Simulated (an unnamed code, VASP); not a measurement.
# Zr (Zirconium): VASP beside the unnamed code, part 2 of 2

One calculation is typed for both programs; each brings its own data sets. How far apart do they land? The cell is taken from a series of runs on this material, whose earlier steps may have relaxed, scaled, displaced or heated it; both programs get it as it stands.

VASP 6.6.1 and the unnamed code.

So far: The starting structure; VASP: zone-centre phonons, r2SCAN with rVV10.

**3. The unnamed code: zone-centre phonons, r2SCAN with rVV10**

Level of this step: the unnamed code beside VASP: Kohn-Sham DFT, plane waves, r2SCAN with rVV10 (unnamed code).

The unnamed code runs on its PAW soft_1 files.

The same cell, functional, mesh and smearing now go to the unnamed code, which takes its cutoff from its data sets.

input.yaml reads:

```yaml
crystal:
  lattice:
    - [3.2342584168, 0.0, 0.0]
    - [-1.6171292084, 2.8009499513, 0.0]
    - [0.0, 0.0, 5.1366922686]
  atoms:
    - { symbol: Zr, position: [0.3333333333, 0.6666666667, 0.25] }
    - { symbol: Zr, position: [0.6666666667, 0.3333333333, 0.75] }
kpoints:
  mp_grid: { grid: [18, 18, 10] }
hamiltonian:
  xc: r2scan
  dispersion: rvv10
  pseudopotentials: { kind: paw, paw: { folder: soft_1 } }
scf:
  occupations: { method: methfessel_paxton, width: 0.2 }
output:
  eigenvalues: true
phonons:
  method: fd
  supercell: [1, 1, 1]
```

Started as:

```
$ dft run input.yaml --threads 8 --pin off --max-ram 15360MiB --backend cpu --events-out ev --progress --plain --runs-dir out
```

Numbers of over 12 decimals in the logs are rounded to 6 here.

What it wrote:

```text
Engine: dft, x86_64-unknown-linux-gnu
Pseudopotentials: kind: paw
Pseudopotential: Zr, paw, valence charge 12, recommended cutoff 500 eV (meta_gga), soft_1/Zr.paw
Functional definition: r2SCAN+rVV10
  parameter k0 = 0.174
  parameter k1 = 0.065
  parameter a1 = 4.9479
  exchange = r2scan_x(k0 = k0, k1 = k1, a1 = a1)
  correlation = r2scan_c + rvv10(11.95, 0.0093)
Crystal: 2 atoms, lattice volume = 46.533 Å³
Basis set: ecut = 500 eV, 1165 PW (Γ), exchange–correlation on 135×135×225 points (125 copies of the dense FFT grid, shifted against one another)
Bands: 16, of which v1, the nominal top of the filled ones, is band 12 counted from 1 (11 counted from 0)
Symmetry: 24 space group operations
k-points: 222 of 3240
Non-local potential: Zr, projectors of the file, l = 0: 3, l = 1: 2, l = 2: 2, l = 3: 1
PAW form: soft (Blöchl's): semilocal exchange-correlation on the pseudo side does not see the compensation charge
rVV10 density: all electrons in the spheres
PAW frozen core: Zr, regenerated for the run's functional (the file was generated under x = pbe(κ = 0.804, μ = 0.219515), c = pbe(β = 0.066725))
PAW one-centre angular grid: Zr, 590 points (default); XC on 160 Gauss nodes
Initial density: superposition of atomic densities (chi_scale 0.1, normalization cell)
Initial wavefunctions: pseudopotential atomic-orbital guess
Functional: x = r2scan, c = r2scan + rvv10(b = 11.95, C = 0.0093); τ floored in thin density (d = 2e-4 eV/Å³)
iter 1 solved again at ethr=2.69e-3 eV; its pass at ethr=3.10e-3 eV (dr2=6.45e-1 eV) is discarded
SCF iter   1: F=—  HF=-8387.269304 eV  |F-HF|=—  |Δ(HF+E_count)|=         —  Δρ=3.32e-2  dr2=6.44e-1  dr2_τ=1.57e-2  ethr=2.69e-3  ⟨swp⟩=1.0  Hψ=20400  notcnv=0
preconditioner: auto → none  [metal: Δε(μ)=0.011 eV  Ē_g=3.537 eV  σ=0.200 eV  W_gap=0.05  n_scr=8 (ndim 8)  ℏωp=15.4 eV  f_vac=0.000  D(μ)=1.53/eV (n_scr^D=8)  sad-step TF]
SCF iter   2: F=—  HF=-8387.254540 eV  |F-HF|=—  |Δ(HF+E_count)|=   1.48e-2  S|Δr|=    0.00e0  Δρ=2.07e-2  dr2=2.40e-1  dr2_τ=6.95e-3  ethr=2.68e-3  ⟨swp⟩=3.0  Hψ=6441  notcnv=0
SCF iter   3: F=—  HF=-8387.212479 eV  |F-HF|=—  |Δ(HF+E_count)|=   4.21e-2  S|Δr|=    0.00e0  Δρ=1.19e-3  dr2=6.05e-4  dr2_τ=8.24e-4  ethr=1.00e-3  ⟨swp⟩=2.1  Hψ=6381  notcnv=0
SCF iter   4: F=—  HF=-8387.213142 eV  |F-HF|=—  |Δ(HF+E_count)|=   6.62e-4  S|Δr|=    0.00e0  Δρ=2.42e-4  dr2=9.81e-6  dr2_τ=5.00e-6  ethr=2.52e-6  ⟨swp⟩=2.0  Hψ=6472  notcnv=0
SCF iter   5: F=—  HF=-8387.213177 eV  |F-HF|=—  |Δ(HF+E_count)|=   3.48e-5  S|Δr|=    0.00e0  Δρ=3.65e-5  dr2=2.60e-7  dr2_τ=2.80e-8  ethr=4.09e-8  ⟨swp⟩=2.0  Hψ=6293  notcnv=0
SCF iter   6: F=—  HF=-8387.213177 eV  |F-HF|=—  |Δ(HF+E_count)|=   3.82e-7  S|Δr|=    0.00e0  Δρ=5.67e-6  dr2=6.28e-9  dr2_τ=4.07e-10  ethr=1.08e-9  ⟨swp⟩=2.0  Hψ=6233  notcnv=0
SCF iter   7: F=—  HF=-8387.213177 eV  |F-HF|=—  |Δ(HF+E_count)|=   1.21e-8  S|Δr|=    0.00e0  Δρ=1.22e-6  dr2=5.83e-10  dr2_τ=4.00e-11  ethr=2.61e-11  ⟨swp⟩=2.0  Hψ=5868  notcnv=0
SCF iter   8: F=-8387.213177 eV  HF=-8387.213177 eV  |F-HF|=1.46e-11  |Δ(HF+E_count)|=  3.64e-12  S|Δr|=    0.00e0  Δρ=2.06e-7  dr2=1.14e-11  dr2_τ=8.05e-13  ethr=1.00e-12  ⟨swp⟩=4.5  Hψ=13055  notcnv=0
SCF 1 converged in 8 iterations: F = -8387.213177 eV  dr2 = 1.14e-11
  greatest PAW one-centre occupation: 1.005 electrons in one spin orbital (limit 2), on the Zr atom at site 1 (counted from 0), in its partial waves of l = 0
rVV10 density: all electrons in the spheres
Initial density: handed on by an earlier stage of this run
Initial wavefunctions: those handed on with the density
iter 1 solved again at ethr=1.00e-12 eV; its pass at ethr=3.10e-3 eV (dr2=1.14e-11 eV) is discarded
[...]
preconditioner: auto → none  [metal: Δε(μ)=0.004 eV  Ē_g=3.386 eV  σ=0.200 eV  W_gap=0.02  n_scr=8 (ndim 8)  ℏωp=15.4 eV  f_vac=0.000  D(μ)=1.61/eV (n_scr^D=10)]
[...]
SCF 2 converged in 2 iterations: F = -8387.213177 eV  dr2 = 3.39e-12
Symmetry: 6 space group operations
k-points: 330 of 3240 (time reversal used)
rVV10 density: all electrons in the spheres
[...]
preconditioner: auto → none  [metal: Δε(μ)=0.005 eV  Ē_g=3.386 eV  σ=0.200 eV  W_gap=0.02  n_scr=8 (ndim 8)  ℏωp=15.4 eV  f_vac=0.000  D(μ)=1.61/eV (n_scr^D=10)]
[...]
SCF 3 converged in 9 iterations: F = -8387.213166 eV  dr2 = 1.73e-13
  greatest PAW one-centre occupation: 1.005 electrons in one spin orbital (limit 2), on the Zr atom at site 0 (counted from 0), in its partial waves of l = 0
rVV10 density: all electrons in the spheres
[...]
SCF iter   5: F=—  HF=-8387.213166 eV  |F-HF|=—  |Δ(HF+E_count)|=  4.55e-11  S|Δr|=    0.00e0  Δρ=1.12e-7  dr2=1.29e-11  dr2_τ=4.19e-13  ethr=1.00e-12  ⟨swp⟩=3.0  Hψ=9430  notcnv=0
SCF iter   6: F=-8387.213166 eV  HF=-8387.213166 eV  |F-HF|=3.64e-12  |Δ(HF+E_count)|=  1.82e-12  S|Δr|=    0.00e0  Δρ=4.67e-8  dr2=2.14e-12  dr2_τ=3.98e-14  ethr=1.00e-12  ⟨swp⟩=4.3  Hψ=18974  notcnv=0
SCF 4 converged in 6 iterations: F = -8387.213166 eV  dr2 = 2.14e-12
Symmetry: 2 space group operations
k-points: 984 of 3240 (time reversal used)
rVV10 density: all electrons in the spheres
iter 1 solved again at ethr=3.84e-9 eV; its pass at ethr=3.10e-3 eV (dr2=9.22e-7 eV) is discarded
SCF iter   1: F=—  HF=-8387.213172 eV  |F-HF|=—  |Δ(HF+E_count)|=         —  Δρ=2.65e-5  dr2=2.19e-7  dr2_τ=8.22e-8  ethr=3.84e-9  ⟨swp⟩=3.0  Hψ=113336  notcnv=0
SCF iter   2: F=—  HF=-8387.213173 eV  |F-HF|=—  |Δ(HF+E_count)|=   1.34e-6  S|Δr|=    0.00e0  Δρ=1.73e-5  dr2=8.57e-8  dr2_τ=4.98e-9  ethr=9.11e-10  ⟨swp⟩=2.0  Hψ=28246  notcnv=0
SCF iter   3: F=—  HF=-8387.213173 eV  |F-HF|=—  |Δ(HF+E_count)|=   1.12e-7  S|Δr|=    0.00e0  Δρ=7.55e-6  dr2=6.62e-8  dr2_τ=1.85e-9  ethr=3.57e-10  ⟨swp⟩=2.2  Hψ=25832  notcnv=0
SCF iter   4: F=—  HF=-8387.213173 eV  |F-HF|=—  |Δ(HF+E_count)|=   1.14e-7  S|Δr|=    0.00e0  Δρ=2.06e-5  dr2=1.01e-6  dr2_τ=2.56e-8  ethr=2.76e-10  ⟨swp⟩=2.7  Hψ=26708  notcnv=0  recentre
SCF iter   5: F=—  HF=-8387.213173 eV  |F-HF|=—  |Δ(HF+E_count)|=   1.10e-7  S|Δr|=    0.00e0  Δρ=6.60e-7  dr2=1.72e-10  dr2_τ=3.25e-11  ethr=2.76e-10  ⟨swp⟩=2.0  Hψ=20469  notcnv=0
SCF iter   6: F=—  HF=-8387.213173 eV  |F-HF|=—  |Δ(HF+E_count)|=  1.46e-11  S|Δr|=    0.00e0  Δρ=2.18e-7  dr2=8.96e-12  dr2_τ=1.80e-12  ethr=1.00e-12  ⟨swp⟩=2.0  Hψ=27024  notcnv=0
SCF iter   7: F=-8387.213173 eV  HF=-8387.213173 eV  |F-HF|=3.64e-12  |Δ(HF+E_count)|=  1.09e-11  S|Δr|=    0.00e0  Δρ=5.33e-8  dr2=1.43e-12  dr2_τ=5.79e-13  ethr=1.00e-12  ⟨swp⟩=5.1  Hψ=60708  notcnv=0
SCF 5 converged in 7 iterations: F = -8387.213173 eV  dr2 = 1.43e-12
SCF converged after 2 iterations
Stability not checked: this state was not tested for a lower state beside it, because cold or Methfessel-Paxton smearing, or corrected tetrahedra, fill the levels in a way that the test cannot read (fill_not_monotonic; see scf.lower_state_search)
Free energy (F): -8387.213177 eV
Harris-Foulkes:  -8387.213177 eV  (|F-HF|=7.28e-12)
Internal energy: -8387.216624 eV  (E = F + TS)
E sigma→0 (E₀):  -8387.214039 eV
Entropy (-TS):   0.003447 eV (1.724 meV/atom)
Fermi energy:    14.028429 eV
--- Per-component energies (eV) ---
  E_band       = -213.421273
  E_kinetic    = 629.730410
  E_local      = -1203.122760  (includes V_loc(G=0)·N_el)
  E_nonlocal   = 150.075935
  E_hartree    = 390.029647
  E_xc         = -293.316529
  E_vxc        = -401.956339  (∫ρ·V_xc dr)
  E_paw        = -5962.755817  (= ΣΔE_a)
  E_vpaw       = -192.065528  (= ΣTr[D̂ρ^β])
  E_aug_tail   = -0.000018  (compensation charges beyond the density's cutoff)
  E_vtau       = 23.857722  (kinetic-family band-sum trace: ∫τ·v_τ [+ j·A + Jᵃ·Aᵃ] dr)
  E_ewald      = -2097.528009
  E_core_change = -0.329484  (= ΣΔE_core)
  E_smearing   = 0.003447  (= −TS)
  E_closure    = -0.000000  (closes the sum)
  Σ components = -8387.213177   (vs F -8387.213177, Δ=0.00e0)
--- Forces (eV/Å), atoms counted from 1 ---
  atom   1  Zr    -0.00000000     0.00000000    -0.00000000
  atom   2  Zr    -0.00000000    -0.00000000     0.00000000
  max |Σ_I F_I| component: 5.55e-17 eV/Å
--- Band table (eV; the first three rows and the last of 222) ---
  k-point 0: bands = [... 8 lower, 8.0052, 10.8074, 14.9803, 14.9803, 15.0797, 15.1717, 15.7355, 15.7355]
  k-point 1: bands = [... 8 lower, 8.0940, 10.8025, 14.9204, 14.9323, 14.9323, 15.0968, 15.6654, 15.6654]
  k-point 2: bands = [... 8 lower, 8.3529, 10.7629, 14.5427, 14.8433, 14.8433, 14.8883, 15.4868, 15.4868]
  k-point 221: bands = [... 8 lower, 12.5534, 12.5534, 12.6222, 12.6222, 13.8864, 13.8864, 16.2734, 16.2734]
--- Phonons: 3 displaced members + reference (amplitude 0.0025 Å, Σ member SCF iterations 22) ---
  symmetry images taken by strict's conditions (phonons.symmetry_images: auto; settled by a nonlocal correlation, of whose share no term of the forces tells)
  ASR residual: 3.458e-6 → 0.000e0 eV/Å²; symmetrization residual: 3.109e-15 eV/Å²
  largest component of a force at the reference: 9.3e-17 eV/Å
  ASR residual per site (eV/Å²): 3.46e-6 3.46e-6
  Γ frequencies (cm⁻¹): 0.00 0.00 0.00 88.38 88.38 146.03
  density of states and harmonic sums: on the 22×22×12 q-mesh, interpolated from the force constants of a 1×1×1 supercell (no non-analytic term)
  largest difference from the sums on the solved wave vectors: F 6.99e-1 eV, S 9.58e-4 and C_V 2.58e-4 eV/K
  zero-point energy: 0.027583 eV/cell   skipped modes (ω ≤ 0): 3   left out of the sums: 8.61e-5 of the cell's modes: C_V's classical limit lies that fraction below 3 k_B per atom; for a crystal, a wire or a layer, F and S can be off by more, and a phonons.interpolated_qmesh denser along its periods is the remedy for the sampling
```

It took 50 s on 8 threads of Intel Xeon at 2.70GHz, shared host; peak memory 1.6 GiB.

**4. Comparison**

Known differences besides the potentials themselves: VASP keeps PBE cores, the unnamed code makes them for the functional; the cutoff is 500 eV in the unnamed code and 550 eV in VASP; VASP uses finite displacements, the unnamed code perturbation theory. Total energies have different zeros and are not compared.

Compared:

```csv
quantity,unnamed code,VASP,difference
optical mode 1 to 2 (cm⁻¹),88.4,89.3,-1.07 %
optical mode 3 (cm⁻¹),146.0,147.0,-0.66 %
```

Modes are paired by rising frequency, not by their patterns, so a pair may set unlike modes beside each other; they are those without the splitting of longitudinal modes.

**5. Results**

```
r.m.s. difference of the optical zone-centre modes, each program's sorted by frequency (zone-centre phonons, r2SCAN with rVV10) : 0.96 cm⁻¹
difference in optical mode 1 to 2 (zone-centre phonons, r2SCAN with rVV10)                                                      : -1.1 %
```

What this shows: The r.m.s. difference of the optical zone-centre modes, each program's sorted by frequency is 0.96 cm⁻¹ (zone-centre phonons, r2SCAN with rVV10). Among the rows given in per cent, the largest difference of the zone-centre phonons, r2SCAN with rVV10 pair is in optical mode 1 to 2, -1.1 %. How closely two codes agree says nothing of how well the functional describes the real material.

[Lines on the potential files, build, host, timing and source positions are cut from VASP's logs without a mark.]

[Logs are printed without paths, hosts, clocks, repeated set-up lines and the standing remarks that a program may print on its own settings, such as how far it seeks lower states.]

[Hosts, paths, dates, database ids (printed as entryN), source tags and the programs' standing remarks are cut or masked in the printed files.]

[VASP runs that did not converge can be left out without a line of their own.]
